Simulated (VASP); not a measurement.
# MgAl2C2 (P-3m1) in VASP: electric field gradients with PBEsol

Aim: the electric field gradients of MgAl2C2 with PBEsol.

Program: VASP 6.6.1. These are calculated values, not measurements. Logs are shortened: lines on timing, memory, paths and dates and some standing lists are left out, and cuts for length are marked.

## Step 1: Starting point

Symmetry: P-3m1, No. 164, trigonal system. Conventional cell: a = 3.377 Å, b = 3.377 Å, c = 5.817 Å, α = 90.00°, β = 90.00°, γ = 120.00°. Al (site symmetry 3m) has 4 C at 2.00 to 2.21 Å as nearest neighbours. Mg (site symmetry -3m) has 6 C at 2.50 Å and 6 Al at 2.82 Å as nearest neighbours. C (site symmetry 3m) has 4 Al at 2.00 to 2.21 Å as nearest neighbours.

The cell comes from a database or a generator and needn't be the stable form of this composition.

## Step 2: Electric field gradients, PBEsol

INCAR reads:

```
SYSTEM = MgAl2C2
ALGO = Normal
EDIFF = 1E-8
ENCUT = 520
GGA = PS
ISIF = 2
ISMEAR = 0
LASPH = .TRUE.
LCHARG = .FALSE.
LEFG = .TRUE.
LREAL = .FALSE.
LWAVE = .FALSE.
NBANDS = 16
NELM = 80
PREC = Accurate
SIGMA = 0.01
```

KPOINTS reads:

```
k-points
0
G
  9 9 5
  0 0 0
```

POSCAR reads:

```
MgAl2C2
1.0
    3.3770000000      0.0000000000      0.0000000000
   -1.6885000000      2.9245677886      0.0000000000
    0.0000000000      0.0000000000      5.8170000000
Al Mg C
2 1 2
Direct
    0.6666666700      0.3333333300      0.6498901416
    0.3333333300      0.6666666700      0.3501098584
    0.0000000000      0.0000000000      0.0000000000
    0.6666666700      0.3333333300      0.2698795897
    0.3333333300      0.6666666700      0.7301204103
```

Potentials or basis: VASP PAW PBE potentials, release 64 (Al, Mg, C).

Run with:

```sh
$ cat potpaw_PBE.64/Al/POTCAR potpaw_PBE.64/Mg/POTCAR potpaw_PBE.64/C/POTCAR > POTCAR
$ mpirun -np 1 vasp_std > vasp.out
```

OUTCAR:

```text
SYSTEM = MgAl2C2
   EDIFF = 1E-8
   ENCUT = 520
   GGA = PS
   ISIF = 2
   ISMEAR = 0
   LASPH = .TRUE.
   LREAL = .FALSE.
   NELM = 80
   PREC = Accurate

 ion  position               nearest neighbor table
   1  0.667  0.333  0.650-   5 2.00   5 2.00   5 2.00   4 2.21   2 2.62   2 2.62   2 2.62   3 2.82
                             3 2.82   3 2.82
   2  0.333  0.667  0.350-   4 2.00   4 2.00   4 2.00   5 2.21   1 2.62   1 2.62   1 2.62   3 2.82
                             3 2.82   3 2.82
   3  0.000  0.000  0.000-   4 2.50   5 2.50   4 2.50   5 2.50   4 2.50   5 2.50   1 2.82   2 2.82
                             2 2.82   1 2.82   1 2.82   2 2.82
   4  0.667  0.333  0.270-   2 2.00   2 2.00   2 2.00   1 2.21   3 2.50   3 2.50   3 2.50
   5  0.333  0.667  0.730-   1 2.00   1 2.00   1 2.00   2 2.21   3 2.50   3 2.50   3 2.50

  LATTYP: Found a hexagonal cell.
 ALAT       =     3.3770000000
 C/A-ratio  =     1.7225347942

  Lattice vectors:

 A1 = (   3.3770000000,   0.0000000000,   0.0000000000)
 A2 = (  -1.6885000000,   2.9245677886,   0.0000000000)
 A3 = (   0.0000000000,   0.0000000000,   5.8170000000)

Analysis of symmetry for initial positions (statically):
=====================================================================
 Subroutine PRICEL returns:
 Original cell was already a primitive cell.

 Routine SETGRP: Setting up the symmetry group for a
 hexagonal supercell.

 Subroutine GETGRP returns: Found 12 space group operations
 (whereof 12 operations were pure point group operations)
 out of a pool of 24 trial point group operations.

The static configuration has the point symmetry D_3d.

Analysis of symmetry for dynamics (positions and initial velocities):
=====================================================================
 Subroutine PRICEL returns:
 Original cell was already a primitive cell.

 Routine SETGRP: Setting up the symmetry group for a
 hexagonal supercell.

 Subroutine GETGRP returns: Found 12 space group operations
 (whereof 12 operations were pure point group operations)
 out of a pool of 24 trial point group operations.

The dynamic configuration has the point symmetry D_3d.

 Subroutine INISYM returns: Found 12 space group operations
 (whereof 12 operations are pure point group operations),
 and found     1 'primitive' translations

----------------------------------------------------------------------------------------

                                     Primitive cell

  volume of cell :      57.4502

  direct lattice vectors                    reciprocal lattice vectors
     3.377000000  0.000000000  0.000000000     0.296120817  0.170965434  0.000000000
    -1.688500000  2.924567789  0.000000000     0.000000000  0.341930867  0.000000000
     0.000000000  0.000000000  5.817000000     0.000000000  0.000000000  0.171909919

  length of vectors
     3.377000000  3.377000000  5.817000000     0.341930867  0.341930867  0.171909919

  position of ions in fractional coordinates (direct lattice)
     0.666666670  0.333333330  0.649890142
     0.333333330  0.666666670  0.350109858
     0.000000000  0.000000000  0.000000000
     0.666666670  0.333333330  0.269879590
     0.333333330  0.666666670  0.730120410

  ion indices of the primitive-cell ions
   primitive index   ion index
                 1           1
                 2           2
                 3           3
                 4           4
                 5           5

----------------------------------------------------------------------------------------

 KPOINTS: k-points

Automatic generation of k-mesh.
 Grid dimensions read from file:
 generate k-points for:    9    9    5

 Generating k-lattice:

  Cartesian coordinates                     Fractional coordinates (reciprocal lattice)
     0.032902313  0.018996159  0.000000000     0.111111111  0.000000000  0.000000000
     0.000000000  0.037992319  0.000000000     0.000000000  0.111111111  0.000000000
     0.000000000  0.000000000  0.034381984     0.000000000  0.000000000  0.200000000

  Length of vectors
     0.037992319  0.037992319  0.034381984

  Shift w.r.t. Gamma in fractional coordinates (k-lattice)
     0.000000000  0.000000000  0.000000000

 Subroutine IBZKPT returns following result:
 ===========================================

 Found     50 irreducible k-points:

 Following reciprocal coordinates:
            Coordinates               Weight
  0.000000  0.000000  0.000000      1.000000
  0.111111 -0.000000  0.000000      6.000000
  0.222222 -0.000000  0.000000      6.000000
  0.333333 -0.000000  0.000000      6.000000
  0.444444 -0.000000  0.000000      6.000000
  0.111111  0.111111  0.000000      6.000000
[... 16 lines left out ...]
  0.222222  0.111111  0.200000     12.000000
 -0.111111  0.333333  0.200000     12.000000
 [... further k-points ...]
   k-points           NKPTS =     50   k-points in BZ     NKDIM =     50   number of bands    NBANDS=     16
   number of dos      NEDOS =    301   number of ions     NIONS =      5
   total plane-waves  NPLWV =  37632
   dimension x,y,z NGX =    28 NGY =   28 NGZ =   48
   dimension x,y,z NGXF=    56 NGYF=   56 NGZF=   96
   ions per type =               2   1   2
   NGX,Y,Z   is equivalent  to a cutoff of  13.78, 13.78, 13.72 a.u.
   NGXF,Y,Z  is equivalent  to a cutoff of  27.57, 27.57, 27.44 a.u.
 SYSTEM =  MgAl2C2
   PREC   = accura    normal or accurate (medium, high low for compatibility)
   ISTART =      0    job   : 0-new  1-cont  2-samecut
   ICHARG =      2    charge: 1-file 2-atom 10-const
   ISPIN  =      1    spin polarized calculation?
   LNONCOLLINEAR =      F non collinear calculations
   LSORBIT =      F    spin-orbit coupling
   LASPH  =      T    aspherical Exc in radial PAW
   ENCUT  =  520.0 eV  38.22 Ry    6.18 a.u.   6.28  6.28 10.82*2*pi/ulx,y,z
   NELM   =     80;   NELMIN=  2; NELMDL= -5     # of ELM steps
   EDIFF  = 0.1E-07   stopping-criterion for ELM
   LREAL  =      F    real-space projection
   EDIFFG = 0.1E-06   stopping-criterion for IOM
   NSW    =      0    number of steps for IOM
   IBRION =     -1    ionic relax: 0-MD 1-quasi-New 2-CG
   NFREE  =      0    steps in history (QN), initial steepest desc. (CG)
   ISIF   =      2    stress and relaxation
   ISYM   =      2    0-nonsym 1-usesym 2-fastsym
   POTIM  = 0.5000    time-step for ionic-motion
   TEBEG  =    0.0;   TEEND  =   0.0 temperature during run
   PSTRESS=    0.0 pullay stress
   NELECT =      16.0000    total number of electrons
   NUPDOWN=      -1.0000    fix difference up-down
   EMIN   =  10.00;   EMAX   =-10.00  energy-range for DOS
   EFERMI =   0.00;   METHOD = LEGACY
   ISMEAR =     0;   SIGMA  =   0.01  broadening in eV -4-tet -1-fermi 0-gaus
   EFERMI_NEDOS =   21; number of points for ismear=-14 and -15
   IALGO  =     38    algorithm
   IMIX   =      4    mixing-type and parameters
     AMIX     =   0.40;   BMIX     =  1.00
     AMIX_MAG =   1.60;   BMIX_MAG =  1.00
  volume/ion in A,a.u.               =      11.49        77.54
  Fermi-wavevector in a.u.,A,eV,Ry     =   1.069098  2.020302 15.551061  1.142971
  Thomas-Fermi vector in A             =   2.204767
   LORBIT       =      0    0 simple, 1 ext, 2 COOP (PROOUT), +10 PAW based schemes
   GGA     = PS    functional components
   LHFCALC =     F    Hartree Fock is set to
   AEXX    =    0.0000 exact exchange contribution
   IVDW    =     0    specifies the selected vdW correction
   LEPSILON=     F    determine dielectric tensor
   LRPA    =     F    only Hartree local field effects (RPA)
 non-spin polarized calculation
 Gauss-broadening in eV      SIGMA  =   0.01
  energy-cutoff  :      520.00
  volume of cell :       57.45
 maximum number of plane-waves:      1581
 NGX is ok and might be reduce to    28
   NGX = 13   NGY = 13   NGZ = 21

 number of electron      16.0000000 magnetization

 Free energy of the ion-electron system (eV)
  ---------------------------------------------------
  ext. energy  EPLUGINS =         0.00000000
  ---------------------------------------------------
  free energy    TOTEN  =       -29.60885464 eV

  energy without entropy =      -29.60885464  energy(sigma->0) =      -29.60885464

 E-fermi :   6.6815     XC(G=0): -10.8456

 val. band max:        6.6044281749   @ k =   0.1111  -0.0000   0.0000
 cond. band min:       8.3709249346   @ k =   0.0000   0.4444   0.4000
 fundamental gap:      1.7664967598
 Fermi energy:         6.6815296348

 k-point     1 :       0.0000    0.0000    0.0000
  band No.  band energies     occupation
      1      -6.6135      2.00000
      2      -4.0799      2.00000
      3       0.1389      2.00000
      4       5.5779      2.00000
      5       5.5779      2.00000
      6       6.3852      2.00000
[... 8 lines left out ...]
     15      14.5788      0.00000
     16      15.5727      0.00000

 k-point     2 :       0.1111   -0.0000    0.0000
  band No.  band energies     occupation
      1      -6.4413      2.00000
      2      -3.9508      2.00000
      3       0.3218      2.00000
      4       4.5654      2.00000
      5       5.3198      2.00000
      6       5.6995      2.00000
[... 8 lines left out ...]
     15      14.5520      0.00000
     16      14.8600      0.00000

 k-point     3 :       0.2222   -0.0000    0.0000
  band No.  band energies     occupation
      1      -5.9383      2.00000
      2      -3.5993      2.00000
      3       0.8594      2.00000
      4       2.8552      2.00000
      5       4.2604      2.00000
      6       4.8131      2.00000
[... 8 lines left out ...]
     15      15.1100      0.00000
     16      15.2655      0.00000
[... 362 lines left out ...]
 k-point    23 :       0.2222    0.1111    0.2000
  band No.  band energies     occupation
      1      -5.3743      2.00000
      2      -3.5161      2.00000
      3       1.4465      2.00000
      4       2.4319      2.00000
      5       3.1303      2.00000
      6       4.2351      2.00000
[... 8 lines left out ...]
     15      14.9425      0.00000
     16      15.9864      0.00000

 k-point    24 :      -0.1111    0.3333    0.2000
  band No.  band energies     occupation
      1      -5.3723      2.00000
      2      -3.5228      2.00000
      3       1.5067      2.00000
      4       2.4490      2.00000
      5       2.9792      2.00000
      6       4.3089      2.00000
[... 8 lines left out ...]
     15      15.1108      0.00000
     16      15.7369      0.00000

 [... further k-points ...]
[... 5 lines left out ...]
  --------------------------------------------------------------------------------------
  -------------------------------------------------------------------------------------
  Total       -0.1870115     -0.1870115     -0.6551423      0.0000000      0.0000000     -0.0000000
  in kB       -5.2153933     -5.2153933    -18.2706669      0.0000000      0.0000000     -0.0000000
  external PRESSURE =      -9.5671511 kB  Pullay stress =       0.0000000 kB

 VOLUME and BASIS-vectors are now :
 -----------------------------------------------------------------------------
  energy-cutoff  :      520.00
  volume of cell :       57.45
      direct lattice vectors                 reciprocal lattice vectors
     3.377000000  0.000000000  0.000000000     0.296120817  0.170965434  0.000000000
    -1.688500000  2.924567789  0.000000000     0.000000000  0.341930867  0.000000000
     0.000000000  0.000000000  5.817000000     0.000000000  0.000000000  0.171909919

 POSITION                                       TOTAL-FORCE (eV/Angst)
 -----------------------------------------------------------------------------------
      1.68850      0.97486      3.78041         0.000000      0.000000      0.000257
     -0.00000      1.94971      2.03659         0.000000      0.000000     -0.000257
      0.00000      0.00000      0.00000         0.000000      0.000000      0.000000
      1.68850      0.97486      1.56989         0.000000     -0.000000     -0.004536
     -0.00000      1.94971      4.24711        -0.000000      0.000000      0.004536
 -----------------------------------------------------------------------------------
    total drift:                                0.000000      0.000000     -0.000000

  FREE ENERGIE OF THE ION-ELECTRON SYSTEM (eV)
  ---------------------------------------------------
  free  energy   TOTEN  =       -29.6088546393 eV

  energy  without entropy=      -29.6088546393  energy(sigma->0) =      -29.60885464

 Electric field gradients (V/A^2)
---------------------------------------------------------------------
 ion       V_xx      V_yy      V_zz      V_xy      V_xz      V_yz
---------------------------------------------------------------------
   1     -12.647   -12.647    25.294     0.000    -0.000     0.000
   2     -12.647   -12.647    25.294     0.000    -0.000     0.000
   3       1.656     1.656    -3.313     0.000    -0.000     0.000
   4      -5.199    -5.199    10.397     0.000    -0.000     0.000
   5      -5.199    -5.199    10.397     0.000    -0.000     0.000
---------------------------------------------------------------------

 Electric field gradients after diagonalization (V/A^2)
 (convention: |V_zz| > |V_xx| > |V_yy|)
----------------------------------------------------------------------
 ion       V_xx      V_yy      V_zz     asymmetry (V_yy - V_xx)/ V_zz
----------------------------------------------------------------------
   1     -12.647   -12.647    25.294       0.000
   2     -12.647   -12.647    25.294       0.000
   3       1.656     1.656    -3.313       0.000
   4      -5.199    -5.199    10.397       0.000
   5      -5.199    -5.199    10.397       0.000
----------------------------------------------------------------------

           NMR quadrupolar parameters

 Cq : quadrupolar parameter    Cq=e*Q*V_zz/h
 eta: asymmetry parameters     (V_yy - V_xx)/ V_zz
 Q  : nuclear electric quadrupole moment in mb (millibarn)
----------------------------------------------------------------------
 ion       Cq(MHz)       eta       Q (mb)
----------------------------------------------------------------------
   1       0.061       0.000       1.000
   2       0.061       0.000       1.000
   3      -0.008       0.000       1.000
   4       0.025       0.000       1.000
   5       0.025       0.000       1.000
----------------------------------------------------------------------
```

Run time: 33 s. Hardware: 1 thread of Intel Xeon 6975P-C (Granite Rapids), shared host; peak memory 0.2 GiB.

What came out:

```
Free energy            : -29.6089 eV
Pressure               : -1.0 GPa
Largest force          : 0.005 eV/Å
Band gap on the k mesh : 1.77 eV, indirect (least direct gap 2.94 eV)
```

Forces on the atoms (eV/Å):
```
Al   0.000  0.000  0.000
Al   0.000  0.000  0.000
Mg   0.000  0.000  0.000
C    0.000  0.000 -0.005
C    0.000  0.000  0.005
```

Stress tensor (GPa, compression positive):
```
-0.52  0.00  0.00
 0.00 -0.52  0.00
 0.00  0.00 -1.83
```

Electric field gradients, principal values (V/Å²):
```
atom      Vxx      Vyy     Vzz
1 Al  -12.647  -12.647  25.294
2 Al  -12.647  -12.647  25.294
3 Mg    1.656    1.656  -3.313
 4 C   -5.199   -5.199  10.397
 5 C   -5.199   -5.199  10.397
```

Caveat: the PAW data sets were made with another functional, which shifts forces and pressure a little; an odd mesh through Γ misses points on the zone boundary, where band edges often lie.
